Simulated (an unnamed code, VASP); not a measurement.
# Y: VASP beside the unnamed code

Aim: how closely do two programs agree when they are given the same cell, functional and k mesh? The cell is taken from a series of runs on this material, whose earlier steps may have relaxed, scaled, displaced or heated it; both programs get it as it stands.

Method: plane waves, with VASP 6.6.1 beside it; PBEsol, in the unnamed code.

## 1. The structure

The structure is hexagonal, space group P6_3/mmc (No. 194). Conventional cell: a = 3.522 Å, b = 3.522 Å, c = 5.479 Å, α = 90.00°, β = 90.00°, γ = 120.00°. Nearest to Y lie 12 Y at 3.41 to 3.52 Å.

## 2. The unnamed code: zone-centre phonons, PBEsol

The unnamed code runs on its PAW soft_1 files.

Second derivatives magnify differences that forces hide, and they need a tight electronic threshold.

Contents of input.yaml:

```yaml
crystal:
  lattice:
    - [3.5216474682, 0.0, 0.0]
    - [-1.7608237341, 3.0498361707, 0.0]
    - [0.0, 0.0, 5.4785578164]
  atoms:
    - { symbol: "Y", position: [0.3333333333, 0.6666666667, 0.25] }
    - { symbol: "Y", position: [0.6666666667, 0.3333333333, 0.75] }
kpoints:
  mp_grid: { grid: [15, 15, 8] }
hamiltonian:
  xc: pbesol
  pseudopotentials: { kind: paw, paw: { folder: soft_1 }, xc_functional: pbe }
scf:
  occupations: { method: methfessel_paxton, width: 0.2 }
output:
  eigenvalues: true
phonons:
  method: dfpt
```

Run with:

```
$ dft run input.yaml --threads 4 --pin off --max-ram 10240MiB --backend cpu --events-out ev --progress --plain --runs-dir out
```

Numbers of over 12 decimals in the logs are rounded to 6 here.

What it wrote:

```text
zone centre: on kpoints.mp_grid the ground state, and the responses unless they are solved on pairs of k-points, stand on 320 of the mesh's 1800 k-points, reduced under 4 symmetry operations, with k and −k counted as one. Each operation leaves every solved displacement unchanged or reverses it
Engine: dft, x86_64-unknown-linux-gnu
Pseudopotentials: kind: paw
Pseudopotential: Y, paw, valence charge 11, recommended cutoff 420 eV (normal), soft_1/Y.paw
Functional definition: PBEsol
  exchange = pbesol_x
  correlation = pbesol_c
Crystal: 2 atoms, lattice volume = 58.842 Å³
Basis set: ecut = 420 eV, 1129 PW (Γ), exchange–correlation on 48×48×80 points (8 copies of the dense FFT grid, shifted against one another)
Bands: 15, of which v1, the nominal top of the filled ones, is band 11 counted from 1 (10 counted from 0)
Symmetry: 24 space group operations
k-points: 320 of 1800 (irreducible under 4 space group operations, time reversal used)
Non-local potential: Y, projectors of the file, l = 0: 3, l = 1: 2, l = 2: 2, l = 3: 1
PAW form: soft (Blöchl's): semilocal exchange-correlation on the pseudo side does not see the compensation charge
PAW frozen core: Y, regenerated for the run's functional, and the local potential with it (the file was generated under x = pbe(κ = 0.804, μ = 0.219515), c = pbe(β = 0.066725))
PAW one-centre angular grid: Y, 590 points (default); XC on 64 Gauss nodes
Initial density: superposition of atomic densities (chi_scale 0.1, normalization cell)
Initial wavefunctions: pseudopotential atomic-orbital guess
Functional: x = pbesol(κ = 0.804, μ = 0.123457), c = pbesol(β = 0.046)
SCF iter   1: F=—  HF=-7590.217067 eV  |F-HF|=—  |Δ(HF+E_count)|=         —  Δρ=1.42e-2  dr2=1.76e-1  ethr=3.10e-3  ⟨swp⟩=4.5  Hψ=20454  notcnv=0
preconditioner: auto → Kerker (q_TF=auto, 2.316 Å⁻¹)  [metal: Δε(μ)=0.016 eV  Ē_g=2.749 eV  σ=0.200 eV  W_gap=0.07  n_scr=10 (ndim 8)  ℏωp=11.9 eV  f_vac=0.000  D(μ)=3.56/eV (n_scr^D=34)]
SCF iter   2: F=—  HF=-7590.177704 eV  |F-HF|=—  |Δ(HF+E_count)|=   3.94e-2  S|Δr|=    0.00e0  Δρ=8.74e-3  dr2=6.74e-2  ethr=8.01e-4  ⟨swp⟩=1.0  Hψ=7360  notcnv=0
SCF iter   3: F=—  HF=-7590.154716 eV  |F-HF|=—  |Δ(HF+E_count)|=   2.30e-2  S|Δr|=    0.00e0  Δρ=1.42e-3  dr2=1.22e-3  ethr=3.06e-4  ⟨swp⟩=2.9  Hψ=8425  notcnv=0
SCF iter   4: F=—  HF=-7590.154598 eV  |F-HF|=—  |Δ(HF+E_count)|=   1.18e-4  S|Δr|=    0.00e0  Δρ=2.40e-4  dr2=2.76e-5  ethr=5.56e-6  ⟨swp⟩=2.4  Hψ=6986  notcnv=0
SCF iter   5: F=—  HF=-7590.154592 eV  |F-HF|=—  |Δ(HF+E_count)|=   6.77e-6  S|Δr|=    0.00e0  Δρ=5.04e-5  dr2=9.20e-7  ethr=1.26e-7  ⟨swp⟩=2.0  Hψ=8265  notcnv=0
SCF iter   6: F=—  HF=-7590.154591 eV  |F-HF|=—  |Δ(HF+E_count)|=   2.24e-7  S|Δr|=    0.00e0  Δρ=7.42e-6  dr2=2.30e-8  ethr=4.18e-9  ⟨swp⟩=1.1  Hψ=4815  notcnv=0
SCF iter   7: F=—  HF=-7590.154591 eV  |F-HF|=—  |Δ(HF+E_count)|=   5.46e-9  S|Δr|=    0.00e0  Δρ=1.58e-6  dr2=9.65e-10  ethr=1.04e-10  ⟨swp⟩=2.1  Hψ=7555  notcnv=0
SCF iter   8: F=-7590.154591 eV  HF=-7590.154591 eV  |F-HF|=0.00e0  |Δ(HF+E_count)|=  1.47e-10  S|Δr|=    0.00e0  Δρ=1.19e-7  dr2=7.04e-12  ethr=1.00e-12  ⟨swp⟩=4.1  Hψ=23712  notcnv=0
SCF 1 converged in 8 iterations: F = -7590.154591 eV  dr2 = 7.04e-12
  greatest PAW one-centre occupation: 0.993 electrons in one spin orbital (limit 2), on the Y atom at site 1 (counted from 0), in its partial waves of l = 0
DFPT response loops at Γ: preconditioner auto → Kerker (q_TF=auto, 2.316 Å⁻¹) (partly filled bands, converged f_vac=0.000); β = 1.00, the filter's whole step (`scf.mixing.beta` (0.50) is not read by the response loops under this deck's `scf.mixing.preconditioner`; to damp them name `kerker` or `kerker_dos`, under which they read `scf.mixing.beta`, and type it under 1.00, their step now; both keys bind the ground state too); Broyden in place of MSR1
SCF converged after 8 iterations
Stability not checked: this state was not tested for a lower state beside it, because cold or Methfessel-Paxton smearing, or corrected tetrahedra, fill the levels in a way that the test cannot read (fill_not_monotonic; see scf.lower_state_search)
Free energy (F): -7590.154591 eV
Harris-Foulkes:  -7590.154591 eV  (|F-HF|=0.00e0)
Internal energy: -7590.153465 eV  (E = F + TS)
E sigma→0 (E₀):  -7590.154310 eV
Entropy (-TS):   -0.001126 eV (-0.563 meV/atom)
Fermi energy:    10.563080 eV
--- Per-component energies (eV) ---
  E_band       = -211.645225
  E_kinetic    = 634.165020
  E_local      = -1126.389045  (includes V_loc(G=0)·N_el)
  E_nonlocal   = 57.702813
  E_hartree    = 356.343977
  E_xc         = -354.881212
  E_vxc        = -410.397804  (∫ρ·V_xc dr)
  E_paw        = -5527.864177  (= ΣΔE_a)
  E_vpaw       = -79.414227  (= ΣTr[D̂ρ^β])
  E_aug_tail   = 0.000045  (compensation charges beyond the density's cutoff)
  E_ewald      = -1629.528431
  E_core_change = 0.297547  (= ΣΔE_core)
  E_smearing   = -0.001126  (= −TS)
  E_closure    = -0.000000  (closes the sum)
  Σ components = -7590.154591   (vs F -7590.154591, Δ=0.00e0)
--- Band table (eV; the first three rows and the last of 320) ---
  k-point 0: bands = [... 7 lower, -11.3402, 5.7515, 8.5381, 11.8938, 12.3742, 12.3742, 12.8031, 13.0906]
  k-point 1: bands = [... 7 lower, -11.3763, 5.8688, 8.4962, 11.7451, 12.3011, 12.3011, 12.6878, 12.9827]
  k-point 2: bands = [... 7 lower, -11.4139, 6.2064, 8.3170, 11.4788, 12.1981, 12.1981, 12.3766, 12.7347]
  k-point 319: bands = [... 7 lower, -11.5020, 9.1597, 9.1597, 10.7353, 10.7353, 11.3649, 11.3649, 13.2689]
--- Phonons (Γ-DFPT): 2 representative perturbations + reference, on 320 of 1800 k-points (Σ response iterations 6) ---
  k mesh reduced under 4 symmetry operations, with k and −k counted as one. Each operation leaves every solved displacement unchanged or reverses it
  ASR residual: 7.462e-5 → 0.000e0 eV/Å²; symmetrization residual: 6.617e-14 eV/Å²
  ASR residual per site (eV/Å²): 7.46e-5 7.46e-5
  Γ frequencies (cm⁻¹): 0.00 0.00 0.00 90.84 90.84 163.57
  non-analytic LO–TO correction: not included (Born effective charges unavailable; polar crystals: no LO–TO splitting at Γ)
```

Run time: 11 s. Hardware: 4 threads of Intel Xeon Platinum 8581C at 2.30GHz (Emerald Rapids), shared host; peak memory 1.1 GiB.

[end of part 1 of 2]

[Lines on the potential files, build, host, timing and source positions are cut from VASP's logs without a mark.]

[Logs are printed without paths, hosts, clocks, repeated set-up lines and the standing remarks that a program may print on its own settings, such as how far it seeks lower states.]

[Hosts, paths, dates, database ids (printed as entryN), source tags and the programs' standing remarks are cut or masked in the printed files.]

[VASP runs that did not converge can be left out without a line of their own.]
